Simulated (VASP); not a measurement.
# Band-edge properties of Se, part 2 of 10

The runs below take Se at its given cell and follow the band edges through several levels. The start is a cell from a database of measured crystal structures.

VASP 6.6.1, plane waves and PAW; the level of theory is named at each step.

So far, least gap on mesh and path (eV): step 3 (bands on a dense mesh) 0.965.

## Step 4: Effective masses

Level of this step: PBE; plane waves and PAW (Se) (VASP).

Masses follow from the curvature at each edge; two step lengths test the parabola and the numerical noise.

File INCAR:

```
SYSTEM = Se
PREC = Accurate
ENCUT = 400
EDIFF = 1E-08
NELM = 100
ISMEAR = 0
SIGMA = 0.02
LREAL = .FALSE.
ALGO = Normal
GGA = PE
NBANDS = 15
LORBIT = 11
LWAVE = .FALSE.
LCHARG = .FALSE.
KPAR = 4
```

File POSCAR:

```
Se
1.0
    4.3551700620      0.0000000000      0.0000000000
   -2.1775850310      3.7716879110      0.0000000000
    0.0000000000      0.0000000000      4.9494500000
Se
3
Direct
    0.2329604053      0.0000000000      0.1666666670
    0.0000000000      0.2329604053      0.8333333330
    0.7670395947      0.7670395947      0.5000000000
```

File KPOINTS:

```
Automatic mesh
0
Gamma
8 8 6
0 0 0
```

File KPOINTS_OPT:

```
points round the band edges
26
Reciprocal
  0.5000000000   0.0000000000   0.5000000000 1
  0.0000000000   0.0000000000   0.4565217400 1
  0.4944548253   0.0027725874   0.5000000000 1
  0.5055451747  -0.0027725874   0.5000000000 1
  0.5000000000  -0.0048022622   0.5000000000 1
  0.5000000000   0.0048022622   0.5000000000 1
  0.5000000000   0.0000000000   0.4936981645 1
  0.5000000000   0.0000000000   0.5063018355 1
  0.4792055947   0.0103972027   0.5000000000 1
  0.5207944053  -0.0103972027   0.5000000000 1
  0.5000000000  -0.0180084832   0.5000000000 1
  0.5000000000   0.0180084832   0.5000000000 1
  0.5000000000   0.0000000000   0.4763681170 1
  0.5000000000   0.0000000000   0.5236318830 1
 -0.0055451747   0.0027725874   0.4565217400 1
  0.0055451747  -0.0027725874   0.4565217400 1
  0.0000000000  -0.0048022622   0.4565217400 1
  0.0000000000   0.0048022622   0.4565217400 1
  0.0000000000   0.0000000000   0.4502199045 1
  0.0000000000   0.0000000000   0.4628235755 1
 -0.0207944053   0.0103972027   0.4565217400 1
  0.0207944053  -0.0103972027   0.4565217400 1
  0.0000000000  -0.0180084832   0.4565217400 1
  0.0000000000   0.0180084832   0.4565217400 1
  0.0000000000   0.0000000000   0.4328898570 1
  0.0000000000   0.0000000000   0.4801536230 1
```

Potentials, in the order of the species: Se (PBE family, release 64).

Started as:

```console
$ mpirun -np 4 vasp_std
```

Log:

```text
[... set-up lines as in an earlier step ...]
 entering main loop
       N       E                     dE             d eps       ncg     rms          rms(c)
DAV:   1     0.717161927190E+02    0.71716E+02   -0.63323E+03  1500   0.810E+02
DAV:   2    -0.607210401552E+01   -0.77788E+02   -0.74513E+02  2039   0.147E+02
DAV:   3    -0.105280875885E+02   -0.44560E+01   -0.44401E+01  1766   0.407E+01
DAV:   4    -0.105585153920E+02   -0.30428E-01   -0.30422E-01  2053   0.405E+00
DAV:   5    -0.105587423388E+02   -0.22695E-03   -0.22694E-03  1822   0.336E-01    0.670E+00
DAV:   6    -0.104916567043E+02    0.67086E-01   -0.38426E-02  1948   0.128E+00    0.412E+00
DAV:   7    -0.104694883306E+02    0.22168E-01   -0.75431E-02  1766   0.177E+00    0.200E-01
DAV:   8    -0.104689022361E+02    0.58609E-03   -0.89345E-03  1731   0.598E-01    0.106E-01
DAV:   9    -0.104690264475E+02   -0.12421E-03   -0.29634E-04  2116   0.116E-01    0.308E-02
DAV:  10    -0.104690606717E+02   -0.34224E-04   -0.50267E-05  1843   0.489E-02    0.753E-03
DAV:  11    -0.104690637120E+02   -0.30404E-05   -0.77479E-06  2046   0.171E-02    0.351E-03
DAV:  12    -0.104690635567E+02    0.15536E-06   -0.16422E-06  1990   0.832E-03    0.196E-03
DAV:  13    -0.104690635572E+02   -0.51500E-09   -0.25170E-07  2067   0.294E-03    0.442E-04
DAV:  14    -0.104690635672E+02   -0.10002E-07   -0.18465E-08  1814   0.866E-04    0.252E-04
DAV:  15    -0.104690635812E+02   -0.13988E-07   -0.95575E-10  1366   0.191E-04    0.581E-05
DAV:  16    -0.104690635868E+02   -0.56284E-08   -0.52702E-10  1002   0.150E-04
   1 F= -.10469064E+02 E0= -.10469064E+02  d E =-.834339E-15
 Start KPOINTS_OPT (optional k-point list driver)
k-point batch [1-26\26]
       N       E                     dE             ncg
DAV:   1     0.136403635776E+04   -0.92800E+04      780
DAV:   2    -0.698298976102E+03   -0.20623E+04     1055
DAV:   3    -0.819117929697E+03   -0.12082E+03      969
DAV:   4    -0.819914932276E+03   -0.79700E+00     1004
DAV:   5    -0.819921804884E+03   -0.68726E-02     1004
DAV:   6    -0.819921911984E+03   -0.10710E-03     1011
DAV:   7    -0.819921914133E+03   -0.21485E-05      969
DAV:   8    -0.819921914180E+03   -0.47682E-07      900
DAV:   9    -0.819921914180E+03    0.54649E-09      761
```

Wall time 6.4 s (4 MPI ranks of Intel Xeon 6975P-C (Granite Rapids), shared host); peak memory 0.75 GiB; 24 s of CPU time.

Parts of OUTCAR (step 4):

```text
 Found     50 irreducible k-points:

   NELECT =      18.0000    total number of electrons

 E-fermi :   2.8590

 k-point     2 :       0.1250    0.0000    0.0000
  band No.  band energies     occupation
    ...
      5      -1.2300      2.00000
      6      -0.8530      2.00000
      7       0.7968      2.00000
      8       1.0697      2.00000
      9       2.1876      2.00000
     10       4.3461      0.00000
     11       4.4454      0.00000
     12       4.7970      0.00000
     13       8.9176      0.00000
     14       9.1382      0.00000
    ...

 k-point     3 :       0.2500    0.0000    0.0000
  band No.  band energies     occupation
    ...
      5      -1.5725      2.00000
      6      -0.9111      2.00000
      7       0.7916      2.00000
      8       1.1789      2.00000
      9       1.9226      2.00000
     10       4.4377      0.00000
     11       4.5451      0.00000
     12       5.2839      0.00000
     13       8.5832      0.00000
     14       9.0788      0.00000
    ...

  Total        0.3845567      0.3845567      1.1885114      0.0000000      0.0000000      0.0000000
  in kB        7.5783243      7.5783243     23.4215772      0.0000000      0.0000000      0.0000000
  external PRESSURE =      12.8594086 kB  Pullay stress =       0.0000000 kB

 POSITION                                       TOTAL-FORCE (eV/Angst)
 -----------------------------------------------------------------------------------
      1.01458      0.00000      0.82491        -0.002629      0.000000      0.000000
     -0.50729      0.87865      4.12454         0.001315     -0.002277     -0.000000
      1.67029      2.89303      2.47472         0.001315      0.002277     -0.000000
 -----------------------------------------------------------------------------------
    total drift:                                0.000001      0.000003      0.000000

  FREE ENERGIE OF THE ION-ELECTRON SYSTEM (eV)
  ---------------------------------------------------
  free  energy   TOTEN  =       -10.4690635868 eV

  energy  without entropy=      -10.4690635868  energy(sigma->0) =      -10.46906359

[... 12 parts as in an earlier step ...]

[... 3 further parts left out ...]
```

Numbers from this step:

```
SCF cycles            : 16
bands                 : 15
irreducible k-points  : 50
Fermi energy          : 2.859 eV
pressure              : 1.286 GPa
least direct gap at k : 0.375, 0.25, 0.5
```

Central differences; holes have negative curvature. Effective masses along the Cartesian axes:

| edge | band from the gap | direction | step (Å⁻¹) | mass (electron masses) |
| --- | --- | --- | --- | --- |
| VBM | -1 | x | 0.008 | -0.4182 |
| VBM | -1 | y | 0.008 | -1.143 |
| VBM | -1 | z | 0.008 | -0.1722 |
| VBM | -1 | x | 0.03 | -0.4192 |
| VBM | -1 | y | 0.03 | -1.139 |
| VBM | -1 | z | 0.03 | -0.1745 |
| CBM | 1 | x | 0.008 | 0.3973 |
| CBM | 2 | x | 0.008 | 0.4087 |
| CBM | 1 | y | 0.008 | 0.3979 |
| CBM | 2 | y | 0.008 | 0.4103 |
| CBM | 1 | z | 0.008 | 0.8866 |
| CBM | 2 | z | 0.008 | 1.109 |
| CBM | 1 | x | 0.03 | 0.4186 |
| CBM | 2 | x | 0.03 | 0.394 |
| CBM | 1 | y | 0.03 | 0.418 |
| CBM | 2 | y | 0.03 | 0.3948 |
| CBM | 1 | z | 0.03 | 0.8783 |
| CBM | 2 | z | 0.03 | 1.077 |

The run ends at a pressure of 1.29 GPa, with forces up to 0.0026 eV/Å.

## Step 5: Bands with spin-orbit coupling

This step: PBE, spin-orbit coupling; plane waves and PAW (Se) (VASP 6.6.1).

Spin-orbit coupling can split and shift the band edges, more so for heavy elements, so the bands are solved again with spinors.

File INCAR:

```
SYSTEM = Se
PREC = Accurate
ENCUT = 400
EDIFF = 1E-06
NELM = 100
ISMEAR = 0
SIGMA = 0.02
LREAL = .FALSE.
ALGO = Normal
GGA = PE
LNONCOLLINEAR = .TRUE.
MAGMOM = 0 0 0 0 0 0 0 0 0
NBANDS = 30
GGA_COMPAT = .FALSE.
LASPH = .TRUE.
LSORBIT = .TRUE.
LORBIT = 11
LWAVE = .FALSE.
LCHARG = .FALSE.
KPAR = 4
ISIF = 2
```

POSCAR is that of step 4.

KPOINTS is that of step 4.

File KPOINTS_OPT:

```
Line mode
16
Line-mode
Reciprocal
  0.00000000   0.00000000   0.00000000 GAMMA
  0.50000000   0.00000000   0.00000000 M

  0.50000000   0.00000000   0.00000000 M
  0.33333333   0.33333333   0.00000000 K

  0.33333333   0.33333333   0.00000000 K
  0.00000000   0.00000000   0.00000000 GAMMA

  0.00000000   0.00000000   0.00000000 GAMMA
  0.00000000   0.00000000   0.50000000 A

  0.00000000   0.00000000   0.50000000 A
  0.50000000   0.00000000   0.50000000 L

  0.50000000   0.00000000   0.50000000 L
  0.33333333   0.33333333   0.50000000 H

  0.33333333   0.33333333   0.50000000 H
  0.00000000   0.00000000   0.50000000 A

  0.50000000   0.00000000   0.50000000 L
  0.50000000   0.00000000   0.00000000 M

  0.33333333   0.33333333   0.00000000 K
  0.33333333   0.33333333   0.50000000 H
```

Started as:

```console
$ mpirun -np 4 vasp_ncl
```

Log:

```text
[... set-up lines as in an earlier step ...]
 entering main loop
       N       E                     dE             d eps       ncg     rms          rms(c)
DAV:   1     0.789828093648E+02    0.78983E+02   -0.62005E+03  4440   0.816E+02
DAV:   2    -0.435824300493E+01   -0.83341E+02   -0.80024E+02  5804   0.159E+02
DAV:   3    -0.105663563303E+02   -0.62081E+01   -0.61550E+01  5528   0.464E+01
DAV:   4    -0.106262366667E+02   -0.59880E-01   -0.59837E-01  5372   0.536E+00
DAV:   5    -0.106267271701E+02   -0.49050E-03   -0.49047E-03  5472   0.484E-01    0.672E+00
DAV:   6    -0.105716717501E+02    0.55055E-01   -0.33235E-02  5238   0.122E+00    0.415E+00
DAV:   7    -0.105523915906E+02    0.19280E-01   -0.65022E-02  5148   0.166E+00    0.842E-01
DAV:   8    -0.105526020364E+02   -0.21045E-03   -0.47147E-03  5144   0.422E-01    0.175E-01
DAV:   9    -0.105523027082E+02    0.29933E-03   -0.11772E-03  5016   0.216E-01    0.738E-02
DAV:  10    -0.105524283207E+02   -0.12561E-03   -0.27523E-04  5144   0.996E-02    0.229E-02
DAV:  11    -0.105524387079E+02   -0.10387E-04   -0.77937E-06  5520   0.188E-02    0.940E-03
DAV:  12    -0.105524425108E+02   -0.38029E-05   -0.31393E-06  5028   0.119E-02    0.397E-03
DAV:  13    -0.105524432760E+02   -0.76520E-06   -0.60426E-07  3574   0.507E-03
   1 F= -.10552443E+02 E0= -.10552443E+02  d E =-.828241E-15  mag=    -0.0000    -0.0000    -0.0000
 Start KPOINTS_OPT (optional k-point list driver)
k-point batch [1-74\144]
       N       E                     dE             ncg
DAV:   1     0.217557444969E+04   -0.15212E+05     4440
DAV:   2    -0.420056016407E+04   -0.63761E+04     5820
DAV:   3    -0.469228695264E+04   -0.49173E+03     5544
DAV:   4    -0.469732497388E+04   -0.50380E+01     5212
DAV:   5    -0.469736598634E+04   -0.41012E-01     5272
DAV:   6    -0.469736659556E+04   -0.60922E-03     5352
DAV:   7    -0.469736660657E+04   -0.11006E-04     5028
DAV:   8    -0.469736660685E+04   -0.27713E-06     3500
k-point batch [75-144\144]
       N       E                     dE             ncg
DAV:   1     0.302707263468E+04   -0.30031E+05     4200
DAV:   2    -0.271696095553E+04   -0.57440E+04     5666
DAV:   3    -0.313786480667E+04   -0.42090E+03     5174
DAV:   4    -0.314203297771E+04   -0.41682E+01     5010
DAV:   5    -0.314206947135E+04   -0.36494E-01     5078
DAV:   6    -0.314207005451E+04   -0.58316E-03     5218
DAV:   7    -0.314207006419E+04   -0.96784E-05     4790
DAV:   8    -0.314207006447E+04   -0.28474E-06     3356
```

Elapsed: 54 s, on 4 MPI ranks; peak memory 1.8 GiB.

Parts of OUTCAR (step 5):

```text
   k-points           NKPTS =     74   k-points in BZ     NKDIM =     74   number of bands    NBANDS=     30

   NELECT =      18.0000    total number of electrons

 E-fermi :   2.8679

 k-point     1 :       0.0000    0.0000    0.0000
  band No.  band energies     occupation
    ...
     14       0.7356      1.00000
     15       0.7492      1.00000
     16       0.7492      1.00000
     17       2.2628      1.00000
     18       2.2628      1.00000
     19       4.3743      0.00000
     20       4.3743      0.00000
     21       4.5435      0.00000
     22       4.5435      0.00000
     23       4.7169      0.00000
    ...

  Total        0.4242126      0.4242126      1.2380700      0.0000000      0.0000000     -0.0000000
  in kB        8.3598096      8.3598096     24.3982110      0.0000000      0.0000000     -0.0000000
  external PRESSURE =      13.7059434 kB  Pullay stress =       0.0000000 kB

 POSITION                                       TOTAL-FORCE (eV/Angst)
 -----------------------------------------------------------------------------------
      1.01458      0.00000      0.82491         0.006646      0.000000      0.000000
     -0.50729      0.87865      4.12454        -0.003323      0.005755     -0.000000
      1.67029      2.89303      2.47472        -0.003323     -0.005755     -0.000000
 -----------------------------------------------------------------------------------
    total drift:                                0.000002      0.000003      0.000000

  FREE ENERGIE OF THE ION-ELECTRON SYSTEM (eV)
  ---------------------------------------------------
  free  energy   TOTEN  =       -10.5524432760 eV

  energy  without entropy=      -10.5524432760  energy(sigma->0) =      -10.55244328

 Spin-Orbit-Coupling matrix elements
 Ion:    1  E_soc:     -0.0457072
 Ion:    2  E_soc:     -0.0457072
 Ion:    3  E_soc:     -0.0457072

 magnetization (x)
# of ion       s       p       d       tot
------------------------------------------
    1        0.000   0.000  -0.000   0.000
    2       -0.000  -0.000   0.000  -0.000
    3       -0.000  -0.000   0.000  -0.000
--------------------------------------------------
tot          0.000  -0.000   0.000   0.000

 magnetization (y)
# of ion       s       p       d       tot
------------------------------------------
    1       -0.000  -0.000   0.000  -0.000
    2        0.000   0.000  -0.000   0.000
    3       -0.000  -0.000   0.000  -0.000
--------------------------------------------------
tot         -0.000  -0.000   0.000  -0.000

 magnetization (z)
# of ion       s       p       d       tot
------------------------------------------
    1       -0.000  -0.000  -0.000  -0.000
    2        0.000  -0.000   0.000   0.000
    3       -0.000   0.000   0.000  -0.000
--------------------------------------------------
tot          0.000  -0.000  -0.000  -0.000

[... 7 parts as in an earlier step ...]

[... 9 further parts left out ...]
```

LASPH is switched on together with spin-orbit coupling, so the change from the scalar run holds both.

Numbers from this step:

```yaml
scf_cycles: 13
bands: 30
irreducible_k_points: 74
free_energy_toten: -10.55 eV
fermi_energy: 2.868 eV
pressure: 1.371 GPa
least_gap_on_mesh_and_path: 0.9195 eV
least_direct_gap_on_mesh_and_path: 1.105 eV
valence_top_at_k: 0.4889, 0.02222, 0.5
conduction_bottom_at_k: 0, 0, 0.4333
least_direct_gap_at_k: 0.3333, 0.3333, 0.4667
```

The spin moment in the PAW sphere vanishes on all atoms.

On-site spin-orbit energy by atom:

| atom | on-site spin-orbit energy (eV) |
| --- | --- |
| Se1 | -0.0457 |
| Se2 | -0.0457 |
| Se3 | -0.0457 |

The electronic bands at the labelled points (eV, zero at the valence-band top; v1 is the highest filled band, c1 the lowest empty one):

| point | v4 | v3 | v2 | v1 | c1 | c2 | c3 | c4 |
| --- | --- | --- | --- | --- | --- | --- | --- | --- |
| Γ | -2.02 | -2.02 | -0.50 | -0.50 | 1.61 | 1.61 | 1.78 | 1.78 |
| 0.53 of the way | -1.68 | -1.56 | -0.89 | -0.85 | 1.69 | 1.71 | 1.81 | 1.83 |
| M | -1.70 | -1.70 | -1.02 | -1.02 | 1.76 | 1.76 | 2.05 | 2.05 |
| 0.53 of the way | -2.16 | -2.12 | -1.48 | -1.47 | 2.24 | 2.26 | 2.70 | 2.72 |
| K | -2.78 | -2.78 | -1.74 | -1.74 | 2.89 | 2.92 | 2.98 | 2.98 |
| 0.47 of the way | -1.73 | -1.72 | -1.16 | -1.14 | 1.99 | 2.02 | 2.14 | 2.16 |
| Γ | -2.02 | -2.02 | -0.50 | -0.50 | 1.61 | 1.61 | 1.78 | 1.78 |
| 0.47 of the way | -1.62 | -1.56 | -0.85 | -0.85 | 1.21 | 1.34 | 1.35 | 1.47 |
| A | -1.58 | -1.58 | -1.15 | -1.15 | 0.94 | 0.94 | 1.00 | 1.00 |
| 0.47 of the way | -1.37 | -1.31 | -1.16 | -1.11 | 1.40 | 1.58 | 1.69 | 1.87 |
| L | -1.46 | -1.46 | 0.00 | 0.00 | 1.65 | 1.65 | 2.57 | 2.57 |
| 0.53 of the way | -1.09 | -1.09 | -0.04 | -0.03 | 1.36 | 1.38 | 2.46 | 2.47 |
| H | -0.33 | -0.33 | -0.16 | -0.13 | 0.99 | 0.99 | 2.41 | 2.43 |
| 0.47 of the way | -1.18 | -1.14 | -1.10 | -1.06 | 1.35 | 1.40 | 2.23 | 2.25 |
| A | -1.58 | -1.58 | -1.15 | -1.15 | 0.94 | 0.94 | 1.00 | 1.00 |
| jump to L | -1.46 | -1.46 | 0.00 | 0.00 | 1.65 | 1.65 | 2.57 | 2.57 |
| 0.47 of the way | -1.82 | -1.74 | -0.92 | -0.73 | 1.70 | 1.76 | 2.38 | 2.54 |
| M | -1.70 | -1.70 | -1.02 | -1.02 | 1.76 | 1.76 | 2.05 | 2.05 |
| jump to K | -2.78 | -2.78 | -1.74 | -1.74 | 2.89 | 2.92 | 2.98 | 2.98 |
| 0.47 of the way | -1.58 | -1.50 | -0.83 | -0.66 | 2.21 | 2.29 | 2.95 | 2.99 |
| H | -0.33 | -0.33 | -0.16 | -0.13 | 0.99 | 0.99 | 2.41 | 2.43 |

(Part 2 of 10 ends here.)

[Lines on the potential files, build, host, timing and source positions are cut from VASP's logs without a mark.]

[Logs are printed without paths, hosts, clocks, repeated set-up lines and the standing remarks that a program may print on its own settings, such as how far it seeks lower states.]

[Hosts, paths, dates, database ids (printed as entryN), source tags and the programs' standing remarks are cut or masked in the printed files.]

[In band tables of VASP the shares of atoms and orbitals are scaled to a sum of 1 inside the atoms' spheres.]
